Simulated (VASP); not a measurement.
# NiS (P6_3/mmc) in VASP: a series of runs

Runs on NiS. Level: PBEsol. Tasks: relaxation of shape and atoms at fixed volume.

Program: VASP 6.6.1. These are calculated values, not measurements. Logs are shortened: lines on timing, memory, paths and dates and some standing lists are left out, and cuts for length are marked.

## 1. The cell of the first run

The structure is hexagonal, space group P6_3/mmc (No. 194). The conventional cell has a = 3.336 Å, b = 3.336 Å, c = 4.970 Å, α = 90.00°, β = 90.00°, γ = 120.00°. Within 3.0 Å of Ni (site symmetry -3m) lie 6 S at 2.29 Å and 2 Ni at 2.48 Å. Within 3.0 Å of S (site symmetry -6m2) lie 6 Ni at 2.29 Å.

## 2. Relaxation of shape and atoms at fixed volume, PBEsol (volume scaled by 0.94)

Input file INCAR:

```
SYSTEM = NiS
PREC = Accurate ; ENCUT = 600
EDIFF = 1E-6 ; ISMEAR = 0
SIGMA = 0.1 ; LREAL = .FALSE.
LASPH = .TRUE. ; NELM = 60
ALGO = Normal ; ISIF = 4
LWAVE = .FALSE. ; LCHARG = .FALSE.
GGA = PS ; IBRION = 2
NSW = 50 ; EDIFFG = -0.01
```

Input file KPOINTS:

```
Automatic mesh
0
G
  12 12 8
  0 0 0
```

Input file POSCAR:

```
NiS
1.0
    3.3359224617      0.0000000000      0.0000000000
   -1.6679612308      2.8889935968      0.0000000000
    0.0000000000      0.0000000000      4.9699923241
Ni S
2 2
Direct
    0.0000000000      0.0000000000      0.0000000000
    0.0000000000      0.0000000000      0.5000000000
    0.3333333333      0.6666666667      0.2500000000
    0.6666666667      0.3333333333      0.7500000000
```

Potentials or basis: VASP PAW PBE potentials, release 64 (Ni, S).

Run with:

```sh
> cat potpaw_PBE.64/Ni/POTCAR potpaw_PBE.64/S/POTCAR > POTCAR
> mpirun -np 1 vasp_std > vasp.out
```

OUTCAR:

```text
SYSTEM = NiS
   PREC = Accurate
   ENCUT = 600
   EDIFF = 1E-6
   ISMEAR = 0
   LREAL = .FALSE.
   LASPH = .TRUE.
   NELM = 60
   ISIF = 4
   GGA = PS
   IBRION = 2
   NSW = 50
   EDIFFG = -0.01

 ion  position               nearest neighbor table
   1  0.000  0.000  0.000-   3 2.29   4 2.29   3 2.29   4 2.29   4 2.29   3 2.29   2 2.48   2 2.48

   2  0.000  0.000  0.500-   3 2.29   4 2.29   3 2.29   4 2.29   4 2.29   3 2.29   1 2.48   1 2.48

   3  0.333  0.667  0.250-   1 2.29   2 2.29   1 2.29   2 2.29   1 2.29   2 2.29
   4  0.667  0.333  0.750-   1 2.29   2 2.29   1 2.29   2 2.29   1 2.29   2 2.29

  LATTYP: Found a hexagonal cell.
 ALAT       =     3.3359224617
 C/A-ratio  =     1.4898404808

  Lattice vectors:

 A1 = (   3.3359224617,   0.0000000000,   0.0000000000)
 A2 = (  -1.6679612308,   2.8889935968,   0.0000000000)
 A3 = (   0.0000000000,   0.0000000000,   4.9699923241)

Analysis of symmetry for initial positions (statically):
=====================================================================
 Subroutine PRICEL returns:
 Original cell was already a primitive cell.

 Routine SETGRP: Setting up the symmetry group for a
 hexagonal supercell.

 Subroutine GETGRP returns: Found 24 space group operations
 (whereof 12 operations were pure point group operations)
 out of a pool of 24 trial point group operations.

The static configuration has the point symmetry D_3d.
 The point group associated with its full space group is D_6h.

Analysis of symmetry for dynamics (positions and initial velocities):
=====================================================================
 Subroutine PRICEL returns:
 Original cell was already a primitive cell.

 Routine SETGRP: Setting up the symmetry group for a
 hexagonal supercell.

 Subroutine GETGRP returns: Found 24 space group operations
 (whereof 12 operations were pure point group operations)
 out of a pool of 24 trial point group operations.

The dynamic configuration has the point symmetry D_3d.
 The point group associated with its full space group is D_6h.

 Subroutine INISYM returns: Found 24 space group operations
 (whereof 12 operations are pure point group operations),
 and found     1 'primitive' translations

----------------------------------------------------------------------------------------

                                     Primitive cell

  volume of cell :      47.8981

  direct lattice vectors                    reciprocal lattice vectors
     3.335922462  0.000000000  0.000000000     0.299767159  0.173070650  0.000000000
    -1.667961231  2.888993597  0.000000000     0.000000000  0.346141300  0.000000000
     0.000000000  0.000000000  4.969992324     0.000000000  0.000000000  0.201207554

  length of vectors
     3.335922462  3.335922462  4.969992324     0.346141300  0.346141300  0.201207554

  position of ions in fractional coordinates (direct lattice)
     0.000000000  0.000000000  0.000000000
     0.000000000  0.000000000  0.500000000
     0.333333333  0.666666667  0.250000000
     0.666666667  0.333333333  0.750000000

  ion indices of the primitive-cell ions
   primitive index   ion index
                 1           1
                 2           2
                 3           3
                 4           4

----------------------------------------------------------------------------------------

 KPOINTS: Automatic mesh

Automatic generation of k-mesh.
 Grid dimensions read from file:
 generate k-points for:   12   12    8

 Generating k-lattice:

  Cartesian coordinates                     Fractional coordinates (reciprocal lattice)
     0.024980597  0.014422554  0.000000000     0.083333333  0.000000000  0.000000000
     0.000000000  0.028845108  0.000000000     0.000000000  0.083333333  0.000000000
     0.000000000  0.000000000  0.025150944     0.000000000  0.000000000  0.125000000

  Length of vectors
     0.028845108  0.028845108  0.025150944

  Shift w.r.t. Gamma in fractional coordinates (k-lattice)
     0.000000000  0.000000000  0.000000000

 Subroutine IBZKPT returns following result:
 ===========================================

 Found     95 irreducible k-points:

 Following reciprocal coordinates:
            Coordinates               Weight
  0.000000  0.000000  0.000000      1.000000
  0.083333  0.000000  0.000000      6.000000
  0.166667  0.000000  0.000000      6.000000
  0.250000  0.000000  0.000000      6.000000
  0.333333  0.000000  0.000000      6.000000
  0.416667  0.000000  0.000000      6.000000
[... 16 lines left out ...]
  0.250000  0.000000  0.125000     12.000000
  0.333333  0.000000  0.125000     12.000000
 [... further k-points ...]
   k-points           NKPTS =     95   k-points in BZ     NKDIM =     95   number of bands    NBANDS=     20
   number of dos      NEDOS =    301   number of ions     NIONS =      4
   total plane-waves  NPLWV =  31360
   dimension x,y,z NGX =    28 NGY =   28 NGZ =   40
   dimension x,y,z NGXF=    56 NGYF=   56 NGZF=   80
   ions per type =               2   2
   NGX,Y,Z   is equivalent  to a cutoff of  13.95, 13.95, 13.38 a.u.
   NGXF,Y,Z  is equivalent  to a cutoff of  27.91, 27.91, 26.76 a.u.
 SYSTEM =  NiS
   PREC   = accura    normal or accurate (medium, high low for compatibility)
   ISTART =      0    job   : 0-new  1-cont  2-samecut
   ICHARG =      2    charge: 1-file 2-atom 10-const
   ISPIN  =      1    spin polarized calculation?
   LNONCOLLINEAR =      F non collinear calculations
   LSORBIT =      F    spin-orbit coupling
   LASPH  =      T    aspherical Exc in radial PAW
   ENCUT  =  600.0 eV  44.10 Ry    6.64 a.u.   6.66  6.66  9.93*2*pi/ulx,y,z
   NELM   =     60;   NELMIN=  2; NELMDL= -5     # of ELM steps
   EDIFF  = 0.1E-05   stopping-criterion for ELM
   LREAL  =      F    real-space projection
   EDIFFG = -.1E-01   stopping-criterion for IOM
   NSW    =     50    number of steps for IOM
   IBRION =      2    ionic relax: 0-MD 1-quasi-New 2-CG
   NFREE  =      1    steps in history (QN), initial steepest desc. (CG)
   ISIF   =      4    stress and relaxation
   ISYM   =      2    0-nonsym 1-usesym 2-fastsym
   POTIM  = 0.5000    time-step for ionic-motion
   TEBEG  =    0.0;   TEEND  =   0.0 temperature during run
   PSTRESS=    0.0 pullay stress
   NELECT =      32.0000    total number of electrons
   NUPDOWN=      -1.0000    fix difference up-down
   EMIN   =  10.00;   EMAX   =-10.00  energy-range for DOS
   EFERMI =   0.00;   METHOD = LEGACY
   ISMEAR =     0;   SIGMA  =   0.10  broadening in eV -4-tet -1-fermi 0-gaus
   EFERMI_NEDOS =   21; number of points for ismear=-14 and -15
   IALGO  =     38    algorithm
   IMIX   =      4    mixing-type and parameters
     AMIX     =   0.40;   BMIX     =  1.00
     AMIX_MAG =   1.60;   BMIX_MAG =  1.00
  volume/ion in A,a.u.               =      11.97        80.81
  Fermi-wavevector in a.u.,A,eV,Ry     =   1.431151  2.704483 27.867354  2.048193
  Thomas-Fermi vector in A             =   2.550919
   LORBIT       =      0    0 simple, 1 ext, 2 COOP (PROOUT), +10 PAW based schemes
   GGA     = PS    functional components
   LHFCALC =     F    Hartree Fock is set to
   AEXX    =    0.0000 exact exchange contribution
   IVDW    =     0    specifies the selected vdW correction
   LEPSILON=     F    determine dielectric tensor
   LRPA    =     F    only Hartree local field effects (RPA)
 conjugate gradient relaxation of ions
 non-spin polarized calculation
 Gauss-broadening in eV      SIGMA  =   0.10
  energy-cutoff  :      600.00
  volume of cell :       47.90
 maximum number of plane-waves:      1628
 NGX is ok and might be reduce to    28
   NGX = 13   NGY = 13   NGZ = 19

 number of electron      31.9999981 magnetization

 Free energy of the ion-electron system (eV)
  ---------------------------------------------------
  ext. energy  EPLUGINS =         0.00000000
  ---------------------------------------------------
  free energy    TOTEN  =       -22.44950544 eV

  energy without entropy =      -22.43693860  energy(sigma->0) =      -22.44322202

 E-fermi :  10.3944     XC(G=0): -12.5792

 val. band max:       10.3658264183   @ k =   0.3333   0.0000   0.5000
 cond. band min:      10.4105782424   @ k =   0.2500   0.0833   0.3750
 fundamental gap:      0.0447518241
 Fermi energy:        10.3944315333

 k-point     1 :       0.0000    0.0000    0.0000
  band No.  band energies     occupation
      1      -6.5084      2.00000
      2      -3.4313      2.00000
      3       1.6710      2.00000
      4       4.6807      2.00000
      5       4.6807      2.00000
      6       6.4425      2.00000
[... 12 lines left out ...]
     19      13.5836      0.00000
     20      15.9074      0.00000

 k-point     2 :       0.0833    0.0000    0.0000
  band No.  band energies     occupation
      1      -6.4116      2.00000
      2      -3.4102      2.00000
      3       1.7830      2.00000
      4       4.6123      2.00000
      5       4.6960      2.00000
      6       6.3370      2.00000
[... 12 lines left out ...]
     19      14.2312      0.00000
     20      16.3492      0.00000

 k-point     3 :       0.1667    0.0000    0.0000
  band No.  band energies     occupation
      1      -6.1275      2.00000
      2      -3.3574      2.00000
      3       2.1125      2.00000
      4       4.3970      2.00000
      5       4.7371      2.00000
      6       5.6496      2.00000
[... 12 lines left out ...]
     19      14.9601      0.00000
     20      16.9040      0.00000

 k-point     4 :       0.2500    0.0000    0.0000
  band No.  band energies     occupation
      1      -5.6773      2.00000
      2      -3.3059      2.00000
      3       2.6382      2.00000
      4       3.8700      2.00000
      5       4.7472      2.00000
      6       4.7888      2.00000
[... 429 lines left out ...]
 k-point    23 :       0.2500    0.0000    0.1250
  band No.  band energies     occupation
      1      -5.6113      2.00000
      2      -3.4396      2.00000
      3       2.6911      2.00000
      4       4.0300      2.00000
      5       4.6932      2.00000
      6       4.8342      2.00000
[... 12 lines left out ...]
     19      15.1117      0.00000
     20      15.9103      0.00000

 k-point    24 :       0.3333    0.0000    0.1250
  band No.  band energies     occupation
      1      -5.0481      2.00000
      2      -3.3975      2.00000
      3       2.7043      2.00000
      4       3.4611      2.00000
      5       4.4731      2.00000
      6       4.8664      2.00000
[... 12 lines left out ...]
     19      14.7874      0.00000
     20      15.3057      0.00000

 [... further k-points ...]
[... 5 lines left out ...]
  --------------------------------------------------------------------------------------
  -------------------------------------------------------------------------------------
  Total        3.4931684      3.4931684      3.5011986      0.0000000      0.0000000      0.0000000
  in kB      116.8454644    116.8454644    117.1140742      0.0000000      0.0000000      0.0000000
  external PRESSURE =     116.9350010 kB  Pullay stress =       0.0000000 kB

 VOLUME and BASIS-vectors are now :
 -----------------------------------------------------------------------------
  energy-cutoff  :      600.00
  volume of cell :       47.90
      direct lattice vectors                 reciprocal lattice vectors
     3.335922462  0.000000000  0.000000000     0.299767159  0.173070650  0.000000000
    -1.667961231  2.888993597  0.000000000     0.000000000  0.346141300  0.000000000
     0.000000000  0.000000000  4.969992324     0.000000000  0.000000000  0.201207554

 POSITION                                       TOTAL-FORCE (eV/Angst)
 -----------------------------------------------------------------------------------
      0.00000      0.00000      0.00000        -0.000000      0.000000      0.000000
      0.00000      0.00000      2.48500        -0.000000      0.000000      0.000000
     -0.00000      1.92600      1.24250        -0.000000      0.000000      0.000000
      1.66796      0.96300      3.72749         0.000000     -0.000000      0.000000
 -----------------------------------------------------------------------------------
    total drift:                               -0.000000      0.000000     -0.000000

  FREE ENERGIE OF THE ION-ELECTRON SYSTEM (eV)
  ---------------------------------------------------
  free  energy   TOTEN  =       -22.4495054429 eV

  energy  without entropy=      -22.4369386043  energy(sigma->0) =      -22.44322202

 reached required accuracy - stopping structural energy minimisation
```

It took 87 s on 1 thread of Oxide Virtual Turin-like, shared host; peak memory 0.21 GiB.

Results:

```yaml
Free_energy: -22.4495 eV
Pressure_after_relaxing: 11.7 GPa
Band_gap_on_the_k_mesh: zero (band 16 reaches 11.07 eV, above the bottom of band 17 at 10.10 eV)
```

Final structure:
```
Ni S
1.0
     3.33592    0.00000    0.00000
    -1.66796    2.88899    0.00000
     0.00000    0.00000    4.96999
Ni S
2 2
Direct
  0.00000 0.00000 0.00000
  0.00000 0.00000 0.50000
  0.33333 0.66667 0.25000
  0.66667 0.33333 0.75000
```

Caveat: the relaxation stopped at its first step, so nothing moved; the PAW data sets were made with another functional, which shifts forces and pressure a little; the run has no spin polarisation. Spin polarisation is off, so any magnetic state and its effect on volume and gap are missing.

## 3. Relaxation of shape and atoms at fixed volume, PBEsol (volume scaled by 0.97)

Input file INCAR:

```
ALGO     = Normal         # electronic algorithm
EDIFF    = 1E-6           # SCF threshold, eV
EDIFFG   = -0.01          # ionic threshold
ENCUT    = 600            # plane-wave cutoff, eV
GGA      = PS             # functional
IBRION   = 2              # ionic algorithm
ISIF     = 4              # what is computed and relaxed
ISMEAR   = 0              # smearing method
LASPH    = T              # aspherical terms in the spheres
LCHARG   = F              # write CHGCAR
LREAL    = F              # projectors in reciprocal space
LWAVE    = F              # write WAVECAR
NELM     = 60             # most SCF steps
NSW      = 50             # ionic steps
PREC     = Accurate       # precision mode
SIGMA    = 0.1            # smearing width, eV
```

Input file KPOINTS:

```
k-points
0
Gamma
  12 12 8
```

Input file POSCAR:

```
NiS
1.0
    3.3710400156      0.0000000000      0.0000000000
   -1.6855200078      2.9194062907      0.0000000000
    0.0000000000      0.0000000000      5.0223118776
Ni S
2 2
Direct
    0.0000000000      0.0000000000      0.0000000000
    0.0000000000      0.0000000000      0.5000000000
    0.3333333333      0.6666666667      0.2500000000
    0.6666666667      0.3333333333      0.7500000000
```

Potentials or basis: VASP PAW PBE potentials, release 64 (Ni, S).

Run with:

```sh
> cat potpaw_PBE.64/Ni/POTCAR potpaw_PBE.64/S/POTCAR > POTCAR
> mpirun -np 1 vasp_std > vasp.out
```

Run time: 2 min. Hardware: 1 thread of Oxide Virtual Turin-like, shared host; peak memory 0.22 GiB.

The run converged. Its results:

```
Free energy             : -22.5306 eV
Pressure after relaxing : 5.5 GPa
Band gap on the k mesh  : zero (band 16 reaches 10.52 eV, above the bottom of band 17 at 9.61 eV)
```

Final structure:
```
Ni S
1.0
     3.37104    0.00000    0.00000
    -1.68552    2.91941    0.00000
     0.00000    0.00000    5.02231
Ni S
2 2
Cartesian
  0.0000 0.0000 0.0000
  0.0000 0.0000 2.5112
  0.0000 1.9463 1.2556
  1.6855 0.9731 3.7667
```

Levels at points of the mesh, in eV from the Fermi level:
```
           k point  band 14  band 15  band 16  band 17  band 18  band 19
(0.00, 0.00, 0.00)    -1.61    -0.63    -0.29     1.69     1.69     3.23
(0.50, 0.00, 0.00)    -1.58    -1.45    -0.79     0.76     1.84     4.58
(0.00, 0.00, 0.50)    -1.70     0.65     0.65     0.65     0.65     5.42
(0.50, 0.00, 0.50)    -1.79    -0.45    -0.45     0.51     0.51     3.77
```

Caveat: the relaxation stopped at its first step, so nothing moved; the PAW data sets were made with another functional, which shifts forces and pressure a little; the run has no spin polarisation. Spin polarisation is off, so any magnetic state and its effect on volume and gap are missing.
